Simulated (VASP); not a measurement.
Set up this calculation in VASP 6.6.1, as the native input.

- Task: electric field gradients
- Functional: PBEsol
- Potentials or basis: VASP PAW PBE potentials, release 64 (In_d, Pt)
- Cutoff: 520 eV
- k mesh: 10 × 10 × 10
- Occupations: fermi-dirac, width 0.05 eV
- Spin: no spin polarisation
- Dipole correction: no
- Further INCAR settings: ALGO = Normal; EDIFF = 1e-08; NBANDS = 30

The structure of InPt3 lies in POSCAR:

```
InPt3
1.0
    3.9880000000      0.0000000000      0.0000000000
    0.0000000000      3.9880000000      0.0000000000
    0.0000000000      0.0000000000      3.9880000000
In Pt
1 3
Direct
    0.0000000000      0.0000000000      0.0000000000
    0.5000000000      0.5000000000      0.0000000000
    0.0000000000      0.5000000000      0.5000000000
    0.5000000000      0.0000000000      0.5000000000
```

One way to write it, as run:

INCAR

```
PREC     = Accurate       # precision mode
ENCUT    = 520            # plane-wave cutoff, eV
EDIFF    = 1E-8           # SCF threshold, eV
ISMEAR   = -1             # smearing method
SIGMA    = 0.05           # smearing width, eV
LREAL    = F              # projectors in reciprocal space
LASPH    = T              # aspherical terms in the spheres
NELM     = 60             # most SCF steps
ALGO     = Normal         # electronic algorithm
ISIF     = 2              # what is computed and relaxed
LWAVE    = F              # write WAVECAR
LCHARG   = F              # write CHGCAR
GGA      = PS             # functional
LEFG     = T            
NBANDS   = 30             # bands
```

KPOINTS

```
regular mesh
0
Gamma
  10 10 10
```

Potentials or basis: VASP PAW PBE potentials, release 64 (In_d, Pt).

Command:

```console
$ cat potpaw_PBE.64/In_d/POTCAR potpaw_PBE.64/Pt/POTCAR > POTCAR
$ mpirun -np 1 vasp_std > vasp.out
```

It gave:

| Property | Result |
| --- | --- |
| Pressure | 0.7 GPa |
| Band gap on the k mesh | zero (an odd number of electrons rules out a gap without spin polarisation) |
| Largest electric field gradient by atom | In -0.0; Pt -92.2 V/Å² |

Caveat: without QUAD_EFG the Cq values of the log hold for a quadrupole moment of 1 mb, not for the nuclei; the PAW data sets were made with another functional, which shifts forces and pressure a little; spin-orbit coupling is left out, which moves the levels of the heavy elements.

Wall time 2.5 min on 1 thread of AMD EPYC 7571, with other jobs on the host, peak memory 0.2 GiB.
